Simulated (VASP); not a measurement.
# LuPd (Pm-3m) in VASP: a series of runs

The runs below take LuPd through single point, with LDA.

Everything below comes from runs of VASP 6.6.1. Logs are shortened: lines on timing, memory, paths and dates and some standing lists are left out, and cuts for length are marked.

### 1 The cell of the first run

Symmetry: Pm-3m, No. 221, cubic system. The conventional cell has a = 3.415 Å, b = 3.415 Å, c = 3.415 Å, α = 90.00°, β = 90.00°, γ = 90.00°. Within 3.9 Å of Lu (site symmetry m-3m) lie 8 Pd at 2.96 Å and 6 Lu at 3.42 Å. Within 3.9 Å of Pd (site symmetry m-3m) lie 8 Lu at 2.96 Å and 6 Pd at 3.42 Å.

### 2 Single point, LDA, collinear spin

File INCAR:

```
SYSTEM = LuPd
ALGO     = Normal         ! electronic algorithm
EDIFF    = 1E-7           ! SCF threshold, eV
ENCUT    = 520            ! plane-wave cutoff, eV
GGA      = CA             ! functional
ISIF     = 2              ! what is computed and relaxed
ISMEAR   = -1             ! smearing method
ISPIN    = 2              ! spin polarisation
LASPH    = .TRUE.         ! aspherical terms in the spheres
LCHARG   = .TRUE.         ! write CHGCAR
LELF     = .TRUE.         ! ELF
LMAXMIX  = 4              ! l up to which the mixer works
LORBIT   = 11             ! projections on sites
LREAL    = .FALSE.        ! projectors in reciprocal space
LVHAR    = .TRUE.       
LWAVE    = .FALSE.        ! write WAVECAR
MAGMOM   = 0 0.4          ! initial moments
NBANDS   = 28             ! bands
NELM     = 150            ! most SCF steps
NUPDOWN  = 0.4            ! fixed moment
PREC     = Accurate       ! precision mode
SIGMA    = 0.03           ! smearing width, eV
```

File KPOINTS:

```
k-points
0
G
  10 10 10
  0 0 0
```

File POSCAR:

```
LuPd
1.0
    3.4150000000      0.0000000000      0.0000000000
    0.0000000000      3.4150000000      0.0000000000
    0.0000000000      0.0000000000      3.4150000000
Lu Pd
1 1
Direct
    0.0000000000      0.0000000000      0.0000000000
    0.5000000000      0.5000000000      0.5000000000
```

Potentials or basis: VASP PAW PBE potentials, release 64 (Lu, Pd).

The run is started by

```
cat potpaw_PBE.64/Lu/POTCAR potpaw_PBE.64/Pd/POTCAR > POTCAR
mpirun -np 1 vasp_std > vasp.out
```

OUTCAR:

```text
SYSTEM = LuPd
   EDIFF = 1E-7
   ENCUT = 520
   GGA = CA
   ISIF = 2
   ISMEAR = -1
   ISPIN = 2
   LASPH = .TRUE.
   LORBIT = 11
   LREAL = .FALSE.
   NELM = 150
   NUPDOWN = 0.4
   PREC = Accurate

 ion  position               nearest neighbor table
   1  0.000  0.000  0.000-   2 2.96   2 2.96   2 2.96   2 2.96   2 2.96   2 2.96   2 2.96   2 2.96

   2  0.500  0.500  0.500-   1 2.96   1 2.96   1 2.96   1 2.96   1 2.96   1 2.96   1 2.96   1 2.96

  LATTYP: Found a simple cubic cell.
 ALAT       =     3.4150000000

  Lattice vectors:

 A1 = (   3.4150000000,   0.0000000000,   0.0000000000)
 A2 = (   0.0000000000,   3.4150000000,   0.0000000000)
 A3 = (   0.0000000000,   0.0000000000,   3.4150000000)

Analysis of symmetry for initial positions (statically):
=====================================================================
 Subroutine PRICEL returns:
 Original cell was already a primitive cell.

 Routine SETGRP: Setting up the symmetry group for a
 simple cubic supercell.

 Subroutine GETGRP returns: Found 48 space group operations
 (whereof 48 operations were pure point group operations)
 out of a pool of 48 trial point group operations.

The static configuration has the point symmetry O_h .

Analysis of symmetry for dynamics (positions and initial velocities):
=====================================================================
 Subroutine PRICEL returns:
 Original cell was already a primitive cell.

 Routine SETGRP: Setting up the symmetry group for a
 simple cubic supercell.

 Subroutine GETGRP returns: Found 48 space group operations
 (whereof 48 operations were pure point group operations)
 out of a pool of 48 trial point group operations.

The dynamic configuration has the point symmetry O_h .

Analysis of structural, dynamic, and magnetic symmetry:
=====================================================================
 Subroutine PRICEL returns:
 Original cell was already a primitive cell.

 Routine SETGRP: Setting up the symmetry group for a
 simple cubic supercell.

 Subroutine GETGRP returns: Found 48 space group operations
 (whereof 48 operations were pure point group operations)
 out of a pool of 48 trial point group operations.

The overall configuration has the point symmetry O_h .

 Subroutine INISYM returns: Found 48 space group operations
 (whereof 48 operations are pure point group operations),
 and found     1 'primitive' translations

----------------------------------------------------------------------------------------

                                     Primitive cell

  volume of cell :      39.8265

  direct lattice vectors                    reciprocal lattice vectors
     3.415000000  0.000000000  0.000000000     0.292825769  0.000000000  0.000000000
     0.000000000  3.415000000  0.000000000     0.000000000  0.292825769  0.000000000
     0.000000000  0.000000000  3.415000000     0.000000000  0.000000000  0.292825769

  length of vectors
     3.415000000  3.415000000  3.415000000     0.292825769  0.292825769  0.292825769

  position of ions in fractional coordinates (direct lattice)
     0.000000000  0.000000000  0.000000000
     0.500000000  0.500000000  0.500000000

  ion indices of the primitive-cell ions
   primitive index   ion index
                 1           1
                 2           2

----------------------------------------------------------------------------------------

 KPOINTS: k-points

Automatic generation of k-mesh.
 Grid dimensions read from file:
 generate k-points for:   10   10   10

 Generating k-lattice:

  Cartesian coordinates                     Fractional coordinates (reciprocal lattice)
     0.029282577  0.000000000  0.000000000     0.100000000  0.000000000  0.000000000
     0.000000000  0.029282577  0.000000000     0.000000000  0.100000000  0.000000000
     0.000000000  0.000000000  0.029282577     0.000000000  0.000000000  0.100000000

  Length of vectors
     0.029282577  0.029282577  0.029282577

  Shift w.r.t. Gamma in fractional coordinates (k-lattice)
     0.000000000  0.000000000  0.000000000

 Subroutine IBZKPT returns following result:
 ===========================================

 Found     56 irreducible k-points:

 Following reciprocal coordinates:
            Coordinates               Weight
  0.000000  0.000000  0.000000      1.000000
  0.100000  0.000000  0.000000      6.000000
  0.200000  0.000000  0.000000      6.000000
  0.300000  0.000000  0.000000      6.000000
  0.400000  0.000000  0.000000      6.000000
  0.500000  0.000000  0.000000      3.000000
[... 16 lines left out ...]
  0.200000  0.100000  0.100000     24.000000
  0.300000  0.100000  0.100000     24.000000
 [... further k-points ...]
   k-points           NKPTS =     56   k-points in BZ     NKDIM =     56   number of bands    NBANDS=     28
   number of dos      NEDOS =    301   number of ions     NIONS =      2
   total plane-waves  NPLWV =  21952
   dimension x,y,z NGX =    28 NGY =   28 NGZ =   28
   dimension x,y,z NGXF=    56 NGYF=   56 NGZF=   56
   ions per type =               1   1
   NGX,Y,Z   is equivalent  to a cutoff of  13.63, 13.63, 13.63 a.u.
   NGXF,Y,Z  is equivalent  to a cutoff of  27.26, 27.26, 27.26 a.u.
 SYSTEM =  LuPd
   PREC   = accura    normal or accurate (medium, high low for compatibility)
   ISTART =      0    job   : 0-new  1-cont  2-samecut
   ICHARG =      2    charge: 1-file 2-atom 10-const
   ISPIN  =      2    spin polarized calculation?
   LNONCOLLINEAR =      F non collinear calculations
   LSORBIT =      F    spin-orbit coupling
   LASPH  =      T    aspherical Exc in radial PAW
   ENCUT  =  520.0 eV  38.22 Ry    6.18 a.u.   6.35  6.35  6.35*2*pi/ulx,y,z
   NELM   =    150;   NELMIN=  2; NELMDL= -5     # of ELM steps
   EDIFF  = 0.1E-06   stopping-criterion for ELM
   LREAL  =      F    real-space projection
   EDIFFG = 0.1E-05   stopping-criterion for IOM
   NSW    =      0    number of steps for IOM
   IBRION =     -1    ionic relax: 0-MD 1-quasi-New 2-CG
   NFREE  =      0    steps in history (QN), initial steepest desc. (CG)
   ISIF   =      2    stress and relaxation
   ISYM   =      2    0-nonsym 1-usesym 2-fastsym
   POTIM  = 0.5000    time-step for ionic-motion
   TEBEG  =    0.0;   TEEND  =   0.0 temperature during run
   PSTRESS=    0.0 pullay stress
   NELECT =      35.0000    total number of electrons
   NUPDOWN=       0.4000    fix difference up-down
   EMIN   =  10.00;   EMAX   =-10.00  energy-range for DOS
   EFERMI =   0.00;   METHOD = LEGACY
   ISMEAR =    -1;   SIGMA  =   0.03  broadening in eV -4-tet -1-fermi 0-gaus
   EFERMI_NEDOS =   21; number of points for ismear=-14 and -15
   IALGO  =     38    algorithm
   IMIX   =      4    mixing-type and parameters
     AMIX     =   0.40;   BMIX     =  1.00
     AMIX_MAG =   1.60;   BMIX_MAG =  1.00
  volume/ion in A,a.u.               =      19.91       134.38
  Fermi-wavevector in a.u.,A,eV,Ry     =   1.568099  2.963277 33.455834  2.458934
  Thomas-Fermi vector in A             =   2.670181
   LORBIT       =     11    0 simple, 1 ext, 2 COOP (PROOUT), +10 PAW based schemes
   GGA     = CA    functional components
   LHFCALC =     F    Hartree Fock is set to
   AEXX    =    0.0000 exact exchange contribution
   IVDW    =     0    specifies the selected vdW correction
   LEPSILON=     F    determine dielectric tensor
   LRPA    =     F    only Hartree local field effects (RPA)
 spin polarized calculation
  energy-cutoff  :      520.00
  volume of cell :       39.83
 maximum number of plane-waves:      1108
 NGX is ok and might be reduce to    28
   NGX = 13   NGY = 13   NGZ = 13

 number of electron      35.0000009 magnetization       0.4000000

 Free energy of the ion-electron system (eV)
  ---------------------------------------------------
  ext. energy  EPLUGINS =         0.00000000
  ---------------------------------------------------
  free energy    TOTEN  =       -13.45469688 eV

  energy without entropy =      -13.45130912  energy(sigma->0) =      -13.45300300

 E-fermi :   5.2833     XC(G=0): -12.4197

 val. band max:        5.7250225125   @ k =   0.4000   0.4000   0.2000
 cond. band min:       5.3251604243   @ k =   0.5000   0.4000   0.2000
 fundamental gap:     -0.3998620882
 Fermi energy:         5.7877621492

 spin component 1

 k-point     1 :       0.0000    0.0000    0.0000
  band No.  band energies     occupation
      1     -50.4684      1.00000
      2     -21.2200      1.00000
      3     -21.2200      1.00000
      4     -21.2200      1.00000
      5      -1.6625      1.00000
      6       0.4877      1.00000
[... 20 lines left out ...]
     27      20.5919      0.00000
     28      20.5919      0.00000

 k-point     2 :       0.1000    0.0000    0.0000
  band No.  band energies     occupation
      1     -50.4672      1.00000
      2     -21.2526      1.00000
      3     -21.2179      1.00000
      4     -21.2179      1.00000
      5      -1.4766      1.00000
      6       0.4549      1.00000
[... 20 lines left out ...]
     27      19.9216      0.00000
     28      20.9184      0.00000

 k-point     3 :       0.2000    0.0000    0.0000
  band No.  band energies     occupation
      1     -50.4640      1.00000
      2     -21.3368      1.00000
      3     -21.2125      1.00000
      4     -21.2125      1.00000
      5      -0.9423      1.00000
      6       0.4004      1.00000
[... 616 lines left out ...]
      3     -21.2427      1.00000
      4     -21.2396      1.00000
      5      -0.6228      1.00000
      6       0.4136      1.00000
[... 20 lines left out ...]
     27      20.5012      0.00000
     28      21.6932      0.00000

 k-point    24 :       0.3000    0.1000    0.1000
  band No.  band energies     occupation
      1     -50.4577      1.00000
      2     -21.4310      1.00000
      3     -21.2340      1.00000
      4     -21.2327      1.00000
      5       0.1019      1.00000
      6       0.3810      1.00000
[... 20 lines left out ...]
     27      20.2685      0.00000
     28      21.4308      0.00000

 [... further k-points ...]

 spin component 2

 k-point     1 :       0.0000    0.0000    0.0000
  band No.  band energies     occupation
      1     -50.4307      1.00000
      2     -21.1665      1.00000
      3     -21.1665      1.00000
      4     -21.1665      1.00000
      5      -1.5204      1.00000
      6       0.5032      1.00000
[... 20 lines left out ...]
     27      20.7457      0.00000
     28      20.7457      0.00000

 k-point     2 :       0.1000    0.0000    0.0000
  band No.  band energies     occupation
      1     -50.4295      1.00000
      2     -21.1988      1.00000
      3     -21.1645      1.00000
      4     -21.1645      1.00000
      5      -1.3348      1.00000
      6       0.4755      1.00000
[... 20 lines left out ...]
     27      20.0694      0.00000
     28      21.0707      0.00000

 k-point     3 :       0.2000    0.0000    0.0000
  band No.  band energies     occupation
      1     -50.4263      1.00000
      2     -21.2822      1.00000
      3     -21.1591      1.00000
      4     -21.1591      1.00000
      5      -0.8011      1.00000
      6       0.4258      1.00000
[... 616 lines left out ...]
      3     -21.1891      1.00000
      4     -21.1859      1.00000
      5      -0.4827      1.00000
      6       0.4367      1.00000
[... 20 lines left out ...]
     27      20.6384      0.00000
     28      21.8434      0.00000

 k-point    24 :       0.3000    0.1000    0.1000
  band No.  band energies     occupation
      1     -50.4201      1.00000
      2     -21.3756      1.00000
      3     -21.1804      1.00000
      4     -21.1791      1.00000
      5       0.2334      1.00000
      6       0.4055      1.00000
[... 20 lines left out ...]
     27      20.3993      0.00000
     28      21.5526      0.00000

 [... further k-points ...]

------------------------ aborting loop because EDIFF is reached ----------------------------------------

  FORCE on cell =-STRESS in cart. coord.  units (eV):
  Direction    XX          YY          ZZ          XY          YZ          ZX
  --------------------------------------------------------------------------------------
  -------------------------------------------------------------------------------------
  Total       -1.3948071     -1.3948071     -1.3948071     -0.0000000      0.0000000     -0.0000000
  in kB      -56.1115923    -56.1115923    -56.1115923     -0.0000000      0.0000000     -0.0000000
  external PRESSURE =     -56.1115923 kB  Pullay stress =       0.0000000 kB

 VOLUME and BASIS-vectors are now :
 -----------------------------------------------------------------------------
  energy-cutoff  :      520.00
  volume of cell :       39.83
      direct lattice vectors                 reciprocal lattice vectors
     3.415000000  0.000000000  0.000000000     0.292825769  0.000000000  0.000000000
     0.000000000  3.415000000  0.000000000     0.000000000  0.292825769  0.000000000
     0.000000000  0.000000000  3.415000000     0.000000000  0.000000000  0.292825769

 POSITION                                       TOTAL-FORCE (eV/Angst)
 -----------------------------------------------------------------------------------
      0.00000      0.00000      0.00000         0.000000      0.000000      0.000000
      1.70750      1.70750      1.70750         0.000000      0.000000      0.000000
 -----------------------------------------------------------------------------------
    total drift:                               -0.000000      0.000000      0.000000

  FREE ENERGIE OF THE ION-ELECTRON SYSTEM (eV)
  ---------------------------------------------------
  free  energy   TOTEN  =       -13.4546968761 eV

  energy  without entropy=      -13.4513091233  energy(sigma->0) =      -13.45300300

 total charge

# of ion       s       p       d       f       tot
--------------------------------------------------
    1        2.325   6.089   0.817  13.997  23.229
    2        0.585   0.382   8.517   0.000   9.484
--------------------------------------------------
tot          2.910   6.471   9.334  13.997  32.713

 magnetization (x)

# of ion       s       p       d       f       tot
--------------------------------------------------
    1        0.014   0.016   0.090   0.003   0.123
    2        0.019   0.063   0.076   0.000   0.158
--------------------------------------------------
tot          0.033   0.079   0.167   0.003   0.281
```

Wall time 1.9 min (1 thread of Intel Xeon Platinum 8488C (Sapphire Rapids), shared host); peak memory 0.23 GiB.

Results:

| Property | Result |
| --- | --- |
| Free energy | -13.4547 eV |
| Pressure | -5.6 GPa |
| Net moment | 0.40 μB per cell |
| Site moments | Lu +0.12; Pd +0.16 μB |
| Valence electrons inside the program's atomic spheres | Lu 23.23; Pd 9.48 |

Caveat: the cell stands under tension; the PAW data sets were made with another functional, which shifts forces and pressure a little; spin-orbit coupling is left out, which moves the levels of the heavy elements; the total moment is fixed, so each spin has its own Fermi level and the state may be an excited one.

### 3 Single point, LDA, collinear spin

File INCAR:

```
PREC = Accurate
ENCUT = 520
EDIFF = 1E-6
ISMEAR = -1
SIGMA = 0.03
LREAL = F
LASPH = T
NELM = 150
ALGO = Normal
ISIF = 2
LWAVE = F
LCHARG = T
ISPIN = 2
MAGMOM = 0 0.6
LORBIT = 11
NUPDOWN = 0.6
LMAXMIX = 4
GGA = CA
LELF = T
LVHAR = T
NBANDS = 28
```

File KPOINTS:

```
Automatic mesh
0
Gamma
  10 10 10
```

POSCAR is that of step 2.

Potentials or basis: VASP PAW PBE potentials, release 64 (Lu, Pd).

The run is started by

```
cat potpaw_PBE.64/Lu/POTCAR potpaw_PBE.64/Pd/POTCAR > POTCAR
mpirun -np 1 vasp_std > vasp.out
```

It took 89 s on 1 thread of Intel Xeon Platinum 8488C (Sapphire Rapids), shared host; peak memory 0.23 GiB.

Results (log left out):

```
Free energy                                           : -13.3864 eV
Pressure                                              : -5.7 GPa
Net moment                                            : 0.60 μB per cell
Site moments                                          : Lu +0.19; Pd +0.23 μB
Valence electrons inside the program's atomic spheres : Lu 23.23; Pd 9.48
```

Caveat: the cell stands under tension; the PAW data sets were made with another functional, which shifts forces and pressure a little; spin-orbit coupling is left out, which moves the levels of the heavy elements; the total moment is fixed, so each spin has its own Fermi level and the state may be an excited one.
